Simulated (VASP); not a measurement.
# A VASP study of FeSb (PBEsol + U): structure first, properties next, part 4 of 8

Aim: relax FeSb, then compute properties on the relaxed cell. The start is a cell from a database of measured crystal structures.

VASP 6.6.1; PBEsol, DFT+U (Fe d 5 eV), spin-polarised from a ferromagnetic start; plane waves and PAW (Fe, Sb).

Still holding for the runs below: The magnetic state follows from one typed start and may not be the lowest. The k-mesh is coarse for a metal. A U on the itinerant d states of such a compound is hard to justify; it moves the bands at the Fermi level and favours large moments.

So far, moment of the cell, from the last line of the log (μB): step 2 (full relaxation (PBEsol + U)) 6.30; step 3 (k-mesh 7×7×5) 6.32. The relaxed cell has a = 4.236, c = 5.403 Å (conventional setting).

The database entry behind the starting cell differs from later determinations by our own check (0.1 to 0.3 % short, probably kX units), so it need not match the best structure at ambient conditions.

### 4. Density, ELF and potential (PBEsol + U)

A single point on the relaxed cell gives a clean self-consistent state, with density, ELF and potential written out.

The input, INCAR:

```
SYSTEM = FeSb
PREC = Accurate
ENCUT = 400
EDIFF = 1E-06
NELM = 100
ISMEAR = 0
SIGMA = 0.05
LREAL = .FALSE.
ALGO = Normal
GGA = PS
NBANDS = 21
ISPIN = 2
MAGMOM = 3 3 0 0
LDAU = .TRUE.
LDAUTYPE = 2
LDAUL = 2 -1
LDAUU = 5 0
LDAUJ = 0 0
LDAUPRINT = 1
LASPH = .TRUE.
LMAXMIX = 4
LORBIT = 11
LWAVE = .FALSE.
LCHARG = .TRUE.
ISIF = 2
LELF = .TRUE.
LVHAR = .TRUE.
```

The input, POSCAR:

```
FeSb
1.0
    4.2356207301      0.0000000000      0.0000000000
   -2.1178103651      3.6681551531      0.0000000000
    0.0000000000      0.0000000000      5.4033270623
Fe Sb
2 2
Direct
    0.0000000000      0.0000000000      0.0000000000
    0.0000000000      0.0000000000      0.5000000000
    0.3333333333      0.6666666667      0.2500000000
    0.6666666667      0.3333333333      0.7500000000
```

The input, KPOINTS:

```
Automatic mesh
0
Gamma
7 7 5
0 0 0
```

Potentials, in the order of the species: Fe and Sb (PBE family, release 64).

The run is started by

```
> mpirun -np 4 vasp_std
```

Log:

```text
[banner, memory and clock lines left out]
running    4 mpi-ranks, on    1 nodes
 distrk:  each k-point on    4 cores,    1 groups
 distr:  one band on    1 cores,    4 groups

 POSCAR found type information on POSCAR FeSb
 POSCAR found :  2 types and       4 ions
 [... a notice as in an earlier step ...]

 LDA part: xc-table for (Slater+PW92), standard interpolation
|                                                                             |
|           W    W    AA    RRRRR   N    N  II  N    N   GGGG   !!!           |
|           W    W   A  A   R    R  NN   N  II  NN   N  G    G  !!!           |
|           W    W  A    A  R    R  N N  N  II  N N  N  G       !!!           |
|           W WW W  AAAAAA  RRRRR   N  N N  II  N  N N  G  GGG   !            |
|           WW  WW  A    A  R   R   N   NN  II  N   NN  G    G                |
|           W    W  A    A  R    R  N    N  II  N    N   GGGG   !!!           |
|                                                                             |
|     The number of bands has been changed from the values supplied in        |
|     The orbitals not found in the WAVECAR file will be initialized with     |
|     random numbers, which is usually adequate. For correlated               |
|     calculations, however, you should redo the groundstate calculation.     |
|     I found NBANDS = 21. Now, NBANDS = 24.                                  |
|                                                                             |

 POSCAR, INCAR and KPOINTS ok, starting setup
 FFT: planning ... GRIDC
 FFT: planning ... GRID_SOFT
 FFT: planning ... GRID
 WAVECAR not read
 entering main loop
       N       E                     dE             d eps       ncg     rms          rms(c)
DAV:   1     0.136418263401E+03    0.13642E+03   -0.86062E+03  2312   0.830E+02
DAV:   2    -0.127875332031E+02   -0.14921E+03   -0.13969E+03  2352   0.209E+02
DAV:   3    -0.205785535844E+02   -0.77910E+01   -0.75106E+01  3024   0.608E+01
DAV:   4    -0.207287803399E+02   -0.15023E+00   -0.15004E+00  2528   0.828E+00
DAV:   5    -0.207333778051E+02   -0.45975E-02   -0.45972E-02  3056   0.153E+00    0.195E+01
DAV:   6    -0.212521050449E+02   -0.51873E+00   -0.33304E+01  2704   0.101E+02    0.270E+01
DAV:   7    -0.191430035601E+02    0.21091E+01   -0.10534E+01  2688   0.539E+01    0.710E+00
DAV:   8    -0.195082521240E+02   -0.36525E+00   -0.10626E+00  3248   0.661E+00    0.377E+00
DAV:   9    -0.197567941300E+02   -0.24854E+00   -0.67487E-01  3336   0.675E+00    0.241E+00
DAV:  10    -0.198852713895E+02   -0.12848E+00   -0.12275E-01  3000   0.402E+00    0.126E+00
DAV:  11    -0.199515570461E+02   -0.66286E-01   -0.10606E-01  2984   0.392E+00    0.661E-01
DAV:  12    -0.199677887428E+02   -0.16232E-01   -0.17341E-02  3096   0.160E+00    0.471E-01
DAV:  13    -0.199736801621E+02   -0.58914E-02   -0.57180E-03  3008   0.979E-01    0.164E-01
DAV:  14    -0.199741748951E+02   -0.49473E-03   -0.10946E-03  3072   0.308E-01    0.740E-02
DAV:  15    -0.199742438577E+02   -0.68963E-04   -0.11102E-04  3448   0.107E-01    0.348E-02
DAV:  16    -0.199742592921E+02   -0.15434E-04   -0.32508E-05  3616   0.833E-02    0.167E-02
DAV:  17    -0.199742670657E+02   -0.77736E-05   -0.11645E-05  3072   0.308E-02    0.101E-02
DAV:  18    -0.199742678520E+02   -0.78627E-06   -0.13286E-06  1472   0.130E-02
   1 F= -.19974268E+02 E0= -.19973424E+02  d E =-.168810E-02  mag=     6.3186
```

The job ended after 1.8 min (4 MPI ranks of AMD EPYC 7R43, shared host; peak memory 0.39 GiB).

OUTCAR, selected parts (step 4):

```text
  LATTYP: Found a hexagonal cell.
 ALAT       =     4.2356207301
 C/A-ratio  =     1.2756871794

 Found     24 irreducible k-points:

   k-points           NKPTS =     24   k-points in BZ     NKDIM =     24   number of bands    NBANDS=     24

   ENCUT  =  400.0 eV  29.40 Ry    5.42 a.u.   6.91  6.91  8.81*2*pi/ulx,y,z

   NELECT =      26.0000    total number of electrons

atom =   1  type =  1  l = 2

 onsite density matrix

spin component  1

  0.9489  0.0000  0.0000  0.0023  0.0000
  0.0000  0.9475  0.0000 -0.0000  0.0023
  0.0000  0.0000  0.9338  0.0000  0.0000
  0.0023 -0.0000  0.0000  0.9475 -0.0000
  0.0000  0.0023  0.0000 -0.0000  0.9489

spin component  2

  0.1516 -0.0000  0.0000 -0.1030 -0.0000
 -0.0000  0.1151 -0.0000 -0.0000 -0.1030
  0.0000 -0.0000  0.9001 -0.0000  0.0000
 -0.1030 -0.0000 -0.0000  0.1151  0.0000
 -0.0000 -0.1030  0.0000  0.0000  0.1516

 occupancies and eigenvectors

  o =  0.0288  v =  0.0000  0.0000  0.0000  0.0000  0.0000 -0.5744 -0.3433  0.0000 -0.6851 -0.2878      0.0000  0.0000  0.0000  0.0000  0.0000  0.0000  0.0000  0.0000  0.0000  0.0000
  o =  0.0288  v =  0.0000  0.0000  0.0000  0.0000  0.0000 -0.2878  0.6851 -0.0000 -0.3433  0.5744      0.0000  0.0000  0.0000  0.0000  0.0000  0.0000  0.0000  0.0000  0.0000  0.0000
  o =  0.2380  v =  0.0000  0.0000  0.0000  0.0000  0.0000 -0.6852  0.2877  0.0000  0.5744 -0.3432      0.0000  0.0000  0.0000  0.0000  0.0000  0.0000  0.0000  0.0000  0.0000  0.0000
  o =  0.2380  v =  0.0000  0.0000  0.0000  0.0000  0.0000 -0.3432 -0.5744 -0.0000  0.2877  0.6852      0.0000  0.0000  0.0000  0.0000  0.0000  0.0000  0.0000  0.0000  0.0000  0.0000
  o =  0.9001  v =  0.0000  0.0000  0.0000  0.0000  0.0000  0.0000 -0.0000  1.0000 -0.0000  0.0000      0.0000  0.0000  0.0000  0.0000  0.0000  0.0000  0.0000  0.0000  0.0000  0.0000
  o =  0.9338  v =  0.0000 -0.0000 -1.0000 -0.0000  0.0000  0.0000  0.0000  0.0000  0.0000  0.0000      0.0000  0.0000  0.0000  0.0000  0.0000  0.0000  0.0000  0.0000  0.0000  0.0000
  o =  0.9458  v =  0.5304 -0.3605  0.0000 -0.7199  0.2656  0.0000  0.0000  0.0000  0.0000  0.0000      0.0000  0.0000  0.0000  0.0000  0.0000  0.0000  0.0000  0.0000  0.0000  0.0000
  o =  0.9458  v = -0.2656 -0.7199  0.0000  0.3605  0.5304  0.0000  0.0000  0.0000  0.0000  0.0000      0.0000  0.0000  0.0000  0.0000  0.0000  0.0000  0.0000  0.0000  0.0000  0.0000
  o =  0.9506  v =  0.7199  0.2656  0.0000  0.5304  0.3605  0.0000  0.0000  0.0000  0.0000  0.0000      0.0000  0.0000  0.0000  0.0000  0.0000  0.0000  0.0000  0.0000  0.0000  0.0000
  o =  0.9506  v =  0.3605 -0.5304 -0.0000  0.2656 -0.7199  0.0000  0.0000  0.0000  0.0000  0.0000      0.0000  0.0000  0.0000  0.0000  0.0000  0.0000  0.0000  0.0000  0.0000  0.0000

atom =   2  type =  1  l = 2

 onsite density matrix

spin component  1

  0.9489 -0.0000  0.0000 -0.0023  0.0000
 -0.0000  0.9475 -0.0000 -0.0000 -0.0023
  0.0000 -0.0000  0.9338 -0.0000  0.0000
 -0.0023 -0.0000 -0.0000  0.9475  0.0000
  0.0000 -0.0023  0.0000  0.0000  0.9489

spin component  2

  0.1516  0.0000  0.0000  0.1030 -0.0000
  0.0000  0.1151  0.0000 -0.0000  0.1030
  0.0000  0.0000  0.9001  0.0000  0.0000
  0.1030 -0.0000  0.0000  0.1151 -0.0000
 -0.0000  0.1030  0.0000 -0.0000  0.1516

 occupancies and eigenvectors

  o =  0.0288  v =  0.0000  0.0000  0.0000  0.0000  0.0000 -0.5745  0.3431  0.0000  0.6853 -0.2876      0.0000  0.0000  0.0000  0.0000  0.0000  0.0000  0.0000  0.0000  0.0000  0.0000
  o =  0.0288  v =  0.0000  0.0000  0.0000  0.0000  0.0000 -0.2876 -0.6853 -0.0000  0.3431  0.5745      0.0000  0.0000  0.0000  0.0000  0.0000  0.0000  0.0000  0.0000  0.0000  0.0000
  o =  0.2380  v =  0.0000  0.0000  0.0000  0.0000  0.0000 -0.6852 -0.2877  0.0000 -0.5744 -0.3432      0.0000  0.0000  0.0000  0.0000  0.0000  0.0000  0.0000  0.0000  0.0000  0.0000
  o =  0.2380  v =  0.0000  0.0000  0.0000  0.0000  0.0000 -0.3432  0.5744 -0.0000 -0.2877  0.6852      0.0000  0.0000  0.0000  0.0000  0.0000  0.0000  0.0000  0.0000  0.0000  0.0000
  o =  0.9001  v =  0.0000  0.0000  0.0000  0.0000  0.0000  0.0000  0.0000  1.0000  0.0000  0.0000      0.0000  0.0000  0.0000  0.0000  0.0000  0.0000  0.0000  0.0000  0.0000  0.0000
  o =  0.9338  v =  0.0000  0.0000 -1.0000  0.0000  0.0000  0.0000  0.0000  0.0000  0.0000  0.0000      0.0000  0.0000  0.0000  0.0000  0.0000  0.0000  0.0000  0.0000  0.0000  0.0000
  o =  0.9458  v =  0.5304  0.3605  0.0000  0.7199  0.2656  0.0000  0.0000  0.0000  0.0000  0.0000      0.0000  0.0000  0.0000  0.0000  0.0000  0.0000  0.0000  0.0000  0.0000  0.0000
  o =  0.9458  v = -0.2656  0.7199  0.0000 -0.3605  0.5304  0.0000  0.0000  0.0000  0.0000  0.0000      0.0000  0.0000  0.0000  0.0000  0.0000  0.0000  0.0000  0.0000  0.0000  0.0000
  o =  0.9506  v = -0.7199  0.2656 -0.0000  0.5304 -0.3605  0.0000  0.0000  0.0000  0.0000  0.0000      0.0000  0.0000  0.0000  0.0000  0.0000  0.0000  0.0000  0.0000  0.0000  0.0000
  o =  0.9506  v = -0.3605 -0.5304  0.0000  0.2656  0.7199  0.0000  0.0000  0.0000  0.0000  0.0000      0.0000  0.0000  0.0000  0.0000  0.0000  0.0000  0.0000  0.0000  0.0000  0.0000

 E-fermi :   6.8043

 spin component 1
 k-point     1 :       0.0000    0.0000    0.0000
  band No.  band energies     occupation
    ...
      9       0.9329      1.00000
     10       1.3451      1.00000
     11       1.7760      1.00000
     12       1.7760      1.00000
     13       4.5132      1.00000
     14       6.8656      0.04142
     15       6.8656      0.04142
     16       7.5225      0.00000
     17       7.5225      0.00000
     18       9.2091      0.00000
    ...

 k-point     2 :       0.1429    0.0000    0.0000
  band No.  band energies     occupation
    ...
     11       1.7653      1.00000
     12       1.7759      1.00000
     13       4.4825      1.00000
     14       5.0318      1.00000
     15       5.8612      1.00000
     16       6.9765      0.00000
     17       8.4068      0.00000
     18       9.4359      0.00000
     19      10.4312      0.00000
     20      11.0838      0.00000
    ...

 k-point     3 :       0.2857    0.0000    0.0000
  band No.  band energies     occupation
    ...
     12       1.8299      1.00000
     13       3.2152      1.00000
     14       4.3867      1.00000
     15       4.8093      1.00000
     16       5.7586      1.00000
     17       8.0265      0.00000
     18       8.9907      0.00000
     19       9.9154      0.00000
     20      11.5095      0.00000
     21      11.5658      0.00000
    ...

 k-point     4 :       0.4286    0.0000    0.0000
  band No.  band energies     occupation
    ...
     13       3.2382      1.00000
     14       4.1823      1.00000
     15       4.1862      1.00000
     16       4.4693      1.00000
     17       6.7480      0.94419
     18       9.1258      0.00000
     19       9.2952      0.00000
     20      11.2409      0.00000
     21      11.3146      0.00000
     22      11.5441      0.00000
    ...

  Total        0.0188711      0.0188711      0.0177024     -0.0000000     -0.0000000      0.0000000
  in kB        0.3601483      0.3601483      0.3378436     -0.0000000     -0.0000000      0.0000000
  external PRESSURE =       0.3527134 kB  Pullay stress =       0.0000000 kB

  energy-cutoff  :      400.00
  volume of cell :       83.95
      direct lattice vectors                 reciprocal lattice vectors
     4.235620730  0.000000000  0.000000000     0.236092904  0.136308302  0.000000000
    -2.117810365  3.668155153  0.000000000     0.000000000  0.272616604  0.000000000
     0.000000000  0.000000000  5.403327062     0.000000000  0.000000000  0.185071159

 POSITION                                       TOTAL-FORCE (eV/Angst)
 -----------------------------------------------------------------------------------
      0.00000      0.00000      0.00000         0.000000      0.000000      0.000000
      0.00000      0.00000      2.70166         0.000000      0.000000      0.000000
     -0.00000      2.44544      1.35083        -0.000000      0.000000     -0.000000
      2.11781      1.22272      4.05250         0.000000     -0.000000      0.000000
 -----------------------------------------------------------------------------------
    total drift:                               -0.000000      0.000000      0.000000

  FREE ENERGIE OF THE ION-ELECTRON SYSTEM (eV)
  ---------------------------------------------------
  free  energy   TOTEN  =       -19.9742678520 eV

  energy  without entropy=      -19.9725797476  energy(sigma->0) =      -19.97342380

 total charge
# of ion       s       p       d       tot
------------------------------------------
    1        0.383   0.390   6.139   6.912
    2        0.383   0.390   6.139   6.912
    3        1.158   1.271   0.036   2.465
    4        1.158   1.271   0.036   2.465
--------------------------------------------------
tot          3.082   3.322  12.351  18.755

[... 5 parts as in an earlier step ...]

[... 10 further parts left out ...]
```

With spin, VASP writes an ELF for each channel.

Numbers from this step:

| Property | Result |
| --- | --- |
| SCF cycles | 18 |
| bands | 24 |
| pressure | 0.03527 GPa |

Valence electrons inside each PAW sphere by angular momentum. Sphere charges, by row:

```csv
atom,s (e),p (e),d (e),tot (e)
Fe1,0.383,0.39,6.139,6.912
Fe2,0.383,0.39,6.139,6.912
Sb3,1.158,1.271,0.036,2.465
Sb4,1.158,1.271,0.036,2.465
```

Spin density in the ac plane at fractional y = 0.000, with atoms of Fe within 0.2 Å of it.

Ten even steps from '0' (0.0 e/Å³) to '9' (4.4 e/Å³), each cell a mean:
```
75100000000026
11000000000011
00000000000000
00000000000000
00000000000000
00000000000000
21000000000012
75100000000036
96100000000037
33100000000013
00000000000000
00000000000000
00000000000000
00000000000000
00000000000000
43100000000024
96100000000038
```
Columns run along a (4.2 Å), rows up along c (5.4 Å). Atoms in or near the plane, at fractional coordinates: Fe at (0.00, 0.00), Fe at (0.00, 0.50).

Valence density in the ac plane at fractional y = 0.000, with atoms of Fe within 0.2 Å of it. It is the smooth field of the valence electrons, not physical close to the nuclei.

Ten even steps from '_' (0.1 e/Å³) to '@' (7.7 e/Å³), each cell a mean:
```
%%==..__________________::**
--..______________________::
____________________________
____________________________
____________________________
____________________________
==::____________________..--
%%++..__________________::**
@@**..__________________--##
++--____________________..==
....______________________..
____________________________
____________________________
____________________________
::..______________________..
**--____________________..==
@@**..__________________--##
```
Columns run along a (4.2 Å), rows up along c (5.4 Å). Atoms in or near the plane, at fractional coordinates: Fe at (0.00, 0.00), Fe at (0.00, 0.50).

Electrostatic potential energy in the ac plane at fractional y = 0.000, with atoms of Fe within 0.2 Å of it. With pseudopotentials it is smooth inside the atoms' cores, unlike the true potential.

Ten even steps from '_' (-28 eV) to '@' (2 eV), each cell a mean:
```
____--##@@@@@@@@@@@@%%++::__
----++%%@@@@@@@@@@@@@@##==--
****%%@@@@@@%%%%%%@@@@%%##**
%%@@@@@@@@%%%%%%%%@@@@@@@@@@
%%%%@@@@@@%%%%%%%%@@@@@@@@%%
****%%@@@@@@%%%%%%@@@@%%##**
::--++##@@@@@@@@@@@@%%##==::
____--**@@@@@@@@@@@@%%++::__
____--**@@@@@@@@@@@@%%++..__
..::==##@@@@@@@@@@@@%%**--..
==++**%%@@@@@@@@@@@@@@%%**==
%%%%@@@@@@%%%%%%%%@@@@@@%%%%
@@@@@@@@@@%%%%%%%%@@@@@@@@@@
##%%%%@@@@%%%%%%%%@@@@@@%%%%
====**%%@@@@@@@@@@@@@@%%++==
....==##@@@@@@@@@@@@%%**--..
____--**@@@@@@@@@@@@%%++..__
```
Columns run along a (4.2 Å; values clipped at the 3rd and 97th percentile), rows up along c (5.4 Å). Atoms in or near the plane, at fractional coordinates: Fe at (0.00, 0.00), Fe at (0.00, 0.50).

In this run the pressure is 0.04 GPa, small enough to go on.

(Continued in part 5 of 8.)

[Lines on the potential files, build, host, timing and source positions are cut from VASP's logs without a mark.]

[Logs are printed without paths, hosts, clocks, repeated set-up lines and the standing remarks that a program may print on its own settings, such as how far it seeks lower states.]

[Hosts, paths, dates, database ids (printed as entryN), source tags and the programs' standing remarks are cut or masked in the printed files.]

[A measured line is paired with the nearest computed mode of its activity, which favours agreement.]

[In band tables of VASP the shares of atoms and orbitals are scaled to a sum of 1 inside the atoms' spheres.]
